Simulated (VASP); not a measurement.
Here is a VASP 6.6.1 calculation.

Contents of INCAR:

```
PREC = Accurate
ENCUT = 520
EDIFF = 1E-7
ISMEAR = -1
SIGMA = 0.05
LREAL = False
LASPH = True
NELM = 80
ALGO = Normal
ISIF = 2
LWAVE = False
LCHARG = False
LDIPOL = True
IDIPOL = 3
DIPOL = 0.5 0.5 0.500
GGA = PE
NBANDS = 69
```

File KPOINTS:

```
regular mesh
0
Gamma
  7 7 1
```

File POSCAR:

```
ScIr3
1.0
    3.9276704000      0.0000000000      0.0000000000
    0.0000000000      3.9276704000      0.0000000000
    0.0000000000      0.0000000000     24.8191760000
Ir Sc
9 3
Direct
    0.5000000000      0.0000000000      0.3021856971
    0.0000000000      0.5000000000      0.3021856971
    0.5000000000      0.5000000000      0.3813114182
    0.5000000000      0.0000000000      0.4604371394
    0.0000000000      0.5000000000      0.4604371394
    0.5000000000      0.5000000000      0.5395628606
    0.5000000000      0.0000000000      0.6186885818
    0.0000000000      0.5000000000      0.6186885818
    0.5000000000      0.5000000000      0.6978143029
    0.0000000000      0.0000000000      0.3813114182
    0.0000000000      0.0000000000      0.5395628606
    0.0000000000      0.0000000000      0.6978143029
```

Potentials or basis: VASP PAW PBE potentials, release 64 (Ir, Sc_sv).

Command:

```bash
$ cat potpaw_PBE.64/Ir/POTCAR potpaw_PBE.64/Sc_sv/POTCAR > POTCAR
$ mpirun -np 1 vasp_std > vasp.out
```

Q: Predict the band gap on the k mesh.

A: None (metal or under the smearing width).

Q: What does it give for the largest force?

A: 0.639 eV/Å.

Forces on the atoms (eV/Å):
```
Ir   0.000  0.000  0.368
Ir   0.000  0.000  0.368
Ir   0.000  0.000 -0.554
Ir   0.000  0.000 -0.071
Ir   0.000  0.000 -0.071
Ir   0.000  0.000  0.095
Ir   0.000  0.000  0.252
Ir   0.000  0.000  0.252
Ir   0.000  0.000 -0.639
Sc   0.000  0.000 -0.341
Sc   0.000  0.000 -0.019
Sc   0.000  0.000  0.359
```

The run has no spin-orbit coupling, so splittings on Ir are missing.

Time and hardware: the PBE single point behind this (12 atoms in its input) took 11 min of wall time on one MPI rank of Intel Xeon 6975P-C (Granite Rapids). The host was shared with other jobs, which can slow a run.
